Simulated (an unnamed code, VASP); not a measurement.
# Cross-check of As31C (C_As) between VASP and the unnamed code, part 2 of 2

Aim: how closely do two programs agree when they are given the same cell, functional and k mesh? The structure shown is the end of the unnamed-code relaxation below.

VASP 6.6.1 and the unnamed code.

So far: The starting structure; the unnamed code: relaxation, PBE.

## 3. VASP: single point, PBE

Level of this step: PBE, spin-polarised from a ferromagnetic start; plane waves and PAW (As, C) (VASP).

The same cell, functional, mesh and smearing now go to VASP, with its own data sets.

Lines of VASP's logs that name or quote its potential files are left out.

File INCAR:

```
SYSTEM = As31C
PREC = Accurate
ENCUT = 520
EDIFF = 1E-06
NELM = 200
ISMEAR = -1
SIGMA = 0.01
LREAL = Auto
ALGO = Normal
GGA = PE
NBANDS = 104
ISPIN = 2
MAGMOM = 0 0 0 0 0 0 0 0 0 0.03 0 0.03 0 0 -0 0 0 0.03 0 0 0.03 0 0 0 0 0 0.03 0 0.03 0 0 0.33
LORBIT = 11
LWAVE = .FALSE.
LCHARG = .FALSE.
ISIF = 2
NUPDOWN = 1
LASPH = .TRUE.
GGA_COMPAT = .FALSE.
KPAR = 4
```

File POSCAR:

```
As31C
1.0
   14.4219280300      0.0000000000      0.0000000000
   -7.2109640100     12.4897560400      0.0000000000
    0.0000000000      0.0000000000     13.0000000000
As C
31 1
Direct
    0.9996903280      0.0002703747      0.4470182613
    0.0835547464      0.1667913265      0.5539379670
    0.9997072271      0.2494259101      0.4469714371
    0.0832204155      0.4164593856      0.5530596040
    0.9977047029      0.5003631847      0.4468680347
    0.0823347023      0.6661644352      0.5545694711
    0.9977010240      0.7473398751      0.4468991270
    0.0831996832      0.9167409677      0.5531074687
    0.2526975039      0.0023685525      0.4470278526
    0.3379754886      0.1738453933      0.5505000303
    0.2475956784      0.2487706166      0.4436947562
    0.3380463194      0.4142048182      0.5503316433
    0.2526739193      0.5003497539      0.4469122249
    0.3338286240      0.6661733839      0.5545901354
    0.2500034856      0.7500071967      0.4481938889
    0.3338187924      0.9176322120      0.5546521248
    0.4996684176      0.0023609207      0.4470244287
    0.5858823520      0.1738534309      0.5504728445
    0.5066490606      0.2633093588      0.4400351376
    0.5066739779      0.4933113811      0.4398171600
    0.5858237629      0.6619539045      0.5502979533
    0.4996494760      0.7473319759      0.4469358978
    0.5835450420      0.9167520515      0.5531157426
    0.7505902350      0.0002824403      0.4470326463
    0.8332378571      0.1668057055      0.5539515440
    0.7511763551      0.2487528585      0.4436615926
    0.8261489691      0.4142281674      0.5502349580
    0.7366100561      0.4933047208      0.4397192437
    0.8261263352      0.6619162733      0.5502329607
    0.7512228736      0.7524603718      0.4436412718
    0.8332172771      0.9164218248      0.5539978814
    0.5833315716      0.4166607874      0.4803335996
```

File KPOINTS:

```
Automatic mesh
0
Gamma
2 2 1
0 0 0
```

PAW data sets: As and C (PBE family, release 64).

Run with:

```
> mpirun -np 4 vasp_std
```

Numbers of over 12 decimals in the logs are rounded to 6 here.

Output:

```text
[banner, memory and clock lines left out]
running    4 mpi-ranks, on    1 nodes
[...]
LDA part: xc-table for (Slater+PW92), standard interpolation
 POSCAR, INCAR and KPOINTS ok, starting setup
[...]
entering main loop
       N       E                     dE             d eps       ncg     rms          rms(c)
DAV:   1     0.107059838876E+04    0.10706E+04   -0.48505E+04  1664   0.109E+03
DAV:   2     0.240454878410E+02   -0.10466E+04   -0.10122E+04  2456   0.191E+02
DAV:   3    -0.145896113894E+03   -0.16994E+03   -0.16857E+03  2048   0.809E+01
DAV:   4    -0.152651733504E+03   -0.67556E+01   -0.67166E+01  2264   0.188E+01
[...]
DAV:  22    -0.150755018110E+03   -0.12720E-04   -0.11786E-06  1352   0.219E-03    0.154E-03
DAV:  23    -0.150755020591E+03   -0.24805E-05   -0.27652E-07  1304   0.997E-04    0.929E-04
DAV:  24    -0.150755020947E+03   -0.35603E-06   -0.76455E-08  1048   0.604E-04
   1 F= -.15075502E+03 E0= -.15075502E+03  d E =-.266316E-11  mag=     1.0000
```

Parts of OUTCAR (step 3):

```text
  Total       -4.4104429     -4.4095959      1.6408476      0.0012400      0.0006172      0.0013433
  in kB       -3.0176728     -3.0170933      1.1226857      0.0008484      0.0004223      0.0009191
  external PRESSURE =      -1.6373602 kB  Pullay stress =       0.0000000 kB

 POSITION                                       TOTAL-FORCE (eV/Angst)
 -----------------------------------------------------------------------------------
     14.41551      0.00338      5.81124         0.004970     -0.003599     -0.095459
      0.00229      2.08318      7.20119         0.007340      0.004086      0.096549
     12.61910      3.11527      5.81063        -0.000405      0.006154     -0.098133
     -1.80287      5.20148      7.18977        -0.000248     -0.011308      0.080921
     10.78072      6.24941      5.80928         0.010641      0.006681     -0.082383
     -3.61626      8.32023      7.20940        -0.005259     -0.003923      0.091333
      8.99973      9.33409      5.80969         0.011942      0.006224     -0.083375
     -5.41069     11.44987      7.19040        -0.010508      0.005650      0.084127
      3.62731      0.02958      5.81136         0.001923     -0.013439     -0.080817
      3.62067      2.17129      7.15650         0.012576      0.002975      0.071649
      1.77693      3.10708      5.76803        -0.004466     -0.001923     -0.087527
      1.88846      5.17332      7.15431         0.006598      0.008135      0.074555
      0.03604      6.24925      5.80986        -0.010598      0.007424     -0.080730
      0.01070      8.32034      7.20967         0.005510     -0.003815      0.090767
[...]
-----------------------------------------------------------------------------------
    total drift:                                0.001097      0.000805      0.039182

  FREE ENERGIE OF THE ION-ELECTRON SYSTEM (eV)
  ---------------------------------------------------
  free  energy   TOTEN  =      -150.7550209470 eV

  energy  without entropy=     -150.7550209470  energy(sigma->0) =     -150.75502095

 magnetization (x)
# of ion       s       p       d       tot
------------------------------------------
    1       -0.000   0.001  -0.000   0.001
    2        0.001   0.002   0.000   0.003
    3       -0.000   0.001  -0.000   0.001
    4        0.001  -0.000   0.000   0.001
    5        0.000  -0.000   0.000   0.000
    6       -0.000   0.001   0.000   0.001
    7        0.000  -0.000   0.000   0.000
    8        0.001  -0.000   0.000   0.001
    9        0.000  -0.000   0.000   0.000
   10       -0.000   0.028   0.000   0.028
   11       -0.000   0.002   0.000   0.003
   12       -0.000   0.028   0.000   0.028
   13        0.000  -0.000   0.000   0.000
[...]
--------------------------------------------------
tot          0.045   0.429   0.017   0.491

[... 3 further parts left out ...]
[key lines of the parts left out:]
E-fermi :  -2.3648
```

## 4. Differences

Known differences besides the potentials themselves: VASP starts from the moments at which the unnamed code ended; the data sets hold 469 valence electrons in the unnamed code (on its default PAW (the set named soft_2) files) and 159 in VASP; the cutoff is 420 eV in the unnamed code and 520 eV in VASP (PREC = Accurate, projectors in real space); site moments are counted in spheres of each program's own size. Total energies have different zeros and are not compared.

The two programs side by side:

```csv
quantity,unnamed code,VASP,difference
"total moment, fixed by the input (μB)",1.00,1.00,0.00
moment on C32 (μB),0.33,0.28,+0.05
```

Forces on 7 of the 32 atoms, those with the largest forces and the largest differences (eV/Å; atoms numbered as in POSCAR):

| atom | unnamed code x, y, z | VASP x, y, z |
| --- | --- | --- |
| As1 | 0.005, -0.002, 0.005 | 0.005, -0.004, -0.095 |
| As2 | 0.009, 0.005, 0.005 | 0.007, 0.004, 0.097 |
| As3 | 0.000, 0.005, 0.005 | 0.000, 0.006, -0.098 |
| As16 | 0.000, 0.005, 0.005 | 0.000, 0.008, 0.093 |
| As24 | -0.005, -0.003, 0.006 | -0.005, -0.004, -0.094 |
| As25 | -0.009, 0.005, 0.004 | -0.008, 0.004, 0.097 |
| As31 | 0.000, -0.010, 0.003 | 0.000, -0.009, 0.095 |

The forces differ by 50 meV/Å r.m.s., where the r.m.s. force is 0.008 eV/Å in the unnamed code and 0.048 eV/Å in VASP: the atoms lie near their places of rest in the unnamed code, so a percentage would say little (all taken over all components).

## 5. What came out

```yaml
r_m_s_force_difference_single_point_pbe: 50 meV/Å
```

The r.m.s. force difference is 50 meV/Å (single point, PBE), beyond the 12 meV/Å picked in this series as the mark of a large difference. The data sets hold unlike numbers of valence electrons (469 in the unnamed code and 159 in VASP), so part of the differences may come from the potentials. What causes the difference of the single point, PBE pair stays open here. Such differences can come from data sets, numerical settings and the points named under the comparisons, not from the functional's error against experiment.

[Lines on the potential files, build, host, timing and source positions are cut from VASP's logs without a mark.]

[Logs are printed without paths, hosts, clocks, repeated set-up lines and the standing remarks that a program may print on its own settings, such as how far it seeks lower states.]

[Hosts, paths, dates, database ids (printed as entryN), source tags and the programs' standing remarks are cut or masked in the printed files.]

[VASP runs that did not converge can be left out without a line of their own.]
